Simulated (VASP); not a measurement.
# MgS (P6_3mc) in VASP: further runs

Runs on MgS. Level: LDA. Tasks: relaxation of the atoms.

All numbers are computed with VASP 6.6.1; they aren't measurements. Logs are shortened: lines on timing, memory, paths and dates and some standing lists are left out, and cuts for length are marked.

### 1 The undisturbed crystal

Symmetry: P6_3mc, No. 186, hexagonal system. Conventional cell: a = 3.984 Å, b = 3.984 Å, c = 6.356 Å, α = 90.00°, β = 90.00°, γ = 120.00°. Mg (site symmetry 3m) has 4 S at 2.42 to 2.43 Å as nearest neighbours. S (site symmetry 3m) has 4 Mg at 2.42 to 2.43 Å as nearest neighbours.

The cell comes from a database or a generator and needn't be the stable form of this composition.

### 2 Relaxation of the atoms, LDA (the given cell, ions relaxed)

INCAR

```
SYSTEM = MgS
PREC = Accurate
ENCUT = 520
EDIFF = 1E-6
ISMEAR = 0
SIGMA = 0.02
LREAL = .False.
LASPH = .True.
NELM = 80
ALGO = Normal
ISIF = 2
LWAVE = .False.
LCHARG = .False.
IBRION = 2
NSW = 80
EDIFFG = -0.001
```

KPOINTS

```
regular mesh
0
Gamma
  6 6 4
  0 0 0
```

POSCAR

```
MgS
1.0
    3.9840645700      0.0000000000      0.0000000000
   -1.9920322850      3.4503011270      0.0000000000
    0.0000000000      0.0000000000      6.3562908600
Mg S
2 2
Direct
    0.6666666670      0.3333333330      0.4965391840
    0.3333333330      0.6666666670      0.9965391840
    0.3333333330      0.6666666670      0.3784598150
    0.6666666670      0.3333333330      0.8784598160
```

Potentials or basis: VASP PAW LDA potentials, release 64 (Mg, S).

The run is started by

```bash
$ cat potpaw_LDA.64/Mg/POTCAR potpaw_LDA.64/S/POTCAR > POTCAR
$ mpirun -np 1 vasp_std > vasp.out
```

OUTCAR:

```text
SYSTEM = MgS
   PREC = Accurate
   ENCUT = 520
   EDIFF = 1E-6
   ISMEAR = 0
   LREAL = .False.
   LASPH = .True.
   NELM = 80
   ISIF = 2
   IBRION = 2
   NSW = 80
   EDIFFG = -0.001

 ion  position               nearest neighbor table
   1  0.667  0.333  0.497-   3 2.42   3 2.42   3 2.42   4 2.43
   2  0.333  0.667  0.997-   4 2.42   4 2.42   4 2.42   3 2.43
   3  0.333  0.667  0.378-   1 2.42   1 2.42   1 2.42   2 2.43
   4  0.667  0.333  0.878-   2 2.42   2 2.42   2 2.42   1 2.43

  LATTYP: Found a hexagonal cell.
 ALAT       =     3.9840645700
 C/A-ratio  =     1.5954286755

  Lattice vectors:

 A1 = (   3.9840645700,   0.0000000000,   0.0000000000)
 A2 = (  -1.9920322850,   3.4503011270,   0.0000000000)
 A3 = (   0.0000000000,   0.0000000000,   6.3562908600)

Analysis of symmetry for initial positions (statically):
=====================================================================
 Subroutine PRICEL returns:
 Original cell was already a primitive cell.

 Routine SETGRP: Setting up the symmetry group for a
 hexagonal supercell.

 Subroutine GETGRP returns: Found 12 space group operations
 (whereof  6 operations were pure point group operations)
 out of a pool of 24 trial point group operations.

The static configuration has the point symmetry C_3v.
 The point group associated with its full space group is C_6v.

Analysis of symmetry for dynamics (positions and initial velocities):
=====================================================================
 Subroutine PRICEL returns:
 Original cell was already a primitive cell.

 Routine SETGRP: Setting up the symmetry group for a
 hexagonal supercell.

 Subroutine GETGRP returns: Found 12 space group operations
 (whereof  6 operations were pure point group operations)
 out of a pool of 24 trial point group operations.

The dynamic configuration has the point symmetry C_3v.
 The point group associated with its full space group is C_6v.

 Subroutine INISYM returns: Found 12 space group operations
 (whereof  6 operations are pure point group operations),
 and found     1 'primitive' translations

----------------------------------------------------------------------------------------

                                     Primitive cell

  volume of cell :      87.3750

[... 159 lines left out ...]

 POSITION                                       TOTAL-FORCE (eV/Angst)
 -----------------------------------------------------------------------------------
      1.99203      1.15010      3.15615        -0.000000     -0.000000      0.002406
     -0.00000      2.30020      6.33429         0.000000     -0.000000      0.002406
     -0.00000      2.30020      2.40560        -0.000000     -0.000000     -0.002406
      1.99203      1.15010      5.58375         0.000000      0.000000     -0.002406
 -----------------------------------------------------------------------------------
    total drift:                               -0.000001      0.000001      0.000127

  FREE ENERGIE OF THE ION-ELECTRON SYSTEM (eV)
  ---------------------------------------------------
  free  energy   TOTEN  =       -18.8225204512 eV

  energy  without entropy=      -18.8225204512  energy(sigma->0) =      -18.82252045

--------------------------------------- Ionic step        2  -------------------------------------------

 number of electron      16.0000002 magnetization

 Free energy of the ion-electron system (eV)
  ---------------------------------------------------
  ext. energy  EPLUGINS =         0.00000000
  ---------------------------------------------------
  free energy    TOTEN  =       -18.82252129 eV

  energy without entropy =      -18.82252129  energy(sigma->0) =      -18.82252129

 E-fermi :   1.3532     XC(G=0):  -8.8990

 val. band max:        1.2571363393   @ k =   0.0000   0.0000   0.0000
 cond. band min:       4.6185473304   @ k =   0.0000   0.0000   0.0000
 fundamental gap:      3.3614109911
 Fermi energy:         1.3532071721

 k-point     1 :       0.0000    0.0000    0.0000
  band No.  band energies     occupation
      1     -10.2412      2.00000
      2      -9.4286      2.00000
      3      -2.1752      2.00000
      4       0.6692      2.00000
      5       0.6692      2.00000
      6       1.1124      2.00000
      7       1.1124      2.00000
      8       1.2571      2.00000
      9       4.6185      0.00000
     10       5.8293      0.00000
     11       8.6336      0.00000
     12       8.6336      0.00000
[... 286 lines left out ...]
 k-point    21 :       0.3333    0.3333    0.5000
  band No.  band energies     occupation
      1      -9.2921      2.00000
      2      -9.2921      2.00000
      3      -1.7027      2.00000
      4      -1.7027      2.00000
      5      -0.8829      2.00000
      6      -0.8829      2.00000
      7       0.7089      2.00000
      8       0.7089      2.00000
      9       6.9150      0.00000
     10       6.9150      0.00000
     11       7.4780      0.00000
     12       7.4780      0.00000

------------------------ aborting loop because EDIFF is reached ----------------------------------------

  FORCE on cell =-STRESS in cart. coord.  units (eV):
  Direction    XX          YY          ZZ          XY          YZ          ZX
  --------------------------------------------------------------------------------------
  -------------------------------------------------------------------------------------
  Total       -0.1455365     -0.1455365     -0.1268702      0.0000000      0.0000000      0.0000000
  in kB       -2.6686725     -2.6686725     -2.3263932      0.0000000      0.0000000      0.0000000
  external PRESSURE =      -2.5545794 kB  Pullay stress =       0.0000000 kB

 VOLUME and BASIS-vectors are now :
 -----------------------------------------------------------------------------
  energy-cutoff  :      520.00
  volume of cell :       87.37
      direct lattice vectors                 reciprocal lattice vectors
     3.984064570  0.000000000  0.000000000     0.250999948  0.144914888  0.000000000
    -1.992032285  3.450301127  0.000000000     0.000000000  0.289829775  0.000000000
     0.000000000  0.000000000  6.356290860     0.000000000  0.000000000  0.157324456

 POSITION                                       TOTAL-FORCE (eV/Angst)
 -----------------------------------------------------------------------------------
      1.99203      1.15010      3.15626         0.000000      0.000000      0.000864
     -0.00000      2.30020      6.33441        -0.000000     -0.000000      0.000864
     -0.00000      2.30020      2.40548        -0.000000      0.000000     -0.000864
      1.99203      1.15010      5.58363         0.000000     -0.000000     -0.000864
 -----------------------------------------------------------------------------------
    total drift:                               -0.000001      0.000001      0.001539

  FREE ENERGIE OF THE ION-ELECTRON SYSTEM (eV)
  ---------------------------------------------------
  free  energy   TOTEN  =       -18.8225212888 eV

  energy  without entropy=      -18.8225212888  energy(sigma->0) =      -18.82252129

 reached required accuracy - stopping structural energy minimisation
```

OSZICAR:

```text
N       E                     dE             d eps       ncg     rms          rms(c)
DAV:   1     0.669751797945E+02    0.66975E+02   -0.61642E+03   504   0.108E+03
DAV:   2    -0.140501864278E+02   -0.81025E+02   -0.75902E+02   804   0.167E+02
DAV:   3    -0.198425461216E+02   -0.57924E+01   -0.57694E+01   652   0.506E+01
DAV:   4    -0.199226925427E+02   -0.80146E-01   -0.80089E-01   624   0.743E+00
DAV:   5    -0.199243167046E+02   -0.16242E-02   -0.16241E-02   632   0.105E+00    0.586E+00
DAV:   6    -0.189358288090E+02    0.98849E+00   -0.20993E+00   532   0.746E+00    0.459E+00
DAV:   7    -0.188307261018E+02    0.10510E+00   -0.35770E-01   608   0.310E+00    0.306E+00
DAV:   8    -0.188230981037E+02    0.76280E-02   -0.18360E-02   576   0.105E+00    0.979E-01
DAV:   9    -0.188224128080E+02    0.68530E-03   -0.21031E-03   624   0.318E-01    0.178E-01
DAV:  10    -0.188225142303E+02   -0.10142E-03   -0.10994E-04   588   0.810E-02    0.771E-02
DAV:  11    -0.188225205268E+02   -0.62965E-05   -0.13537E-05   624   0.226E-02    0.283E-02
DAV:  12    -0.188225204512E+02    0.75694E-07   -0.15634E-06   376   0.764E-03
   1 F= -.18822520E+02 E0= -.18822520E+02  d E =-.188225E+02
       N       E                     dE             d eps       ncg     rms          rms(c)
DAV:   1    -0.188225211496E+02   -0.62278E-06   -0.32058E-05   544   0.358E-02    0.339E-03
DAV:   2    -0.188225212888E+02   -0.13916E-06   -0.15529E-06   348   0.103E-02
   2 F= -.18822521E+02 E0= -.18822521E+02  d E =-.837631E-06
```

Wall time 15 s (1 thread of Intel Xeon 6975P-C (Granite Rapids), shared host); peak memory 0.17 GiB.

Results:

```
Free energy               : -18.8225 eV
Energy gained by relaxing : 0.0 meV/atom
Ionic steps               : 2
Pressure after relaxing   : -0.3 GPa
Band gap on the k mesh    : 3.36 eV, direct
```

Final structure:
```
Mg S
1.0
     3.98406    0.00000    0.00000
    -1.99203    3.45030    0.00000
     0.00000    0.00000    6.35629
Mg S
2 2
Direct
  0.66667 0.33333 0.49656
  0.33333 0.66667 0.99656
  0.33333 0.66667 0.37844
  0.66667 0.33333 0.87844
```

(Continued in part 2 of 2.)
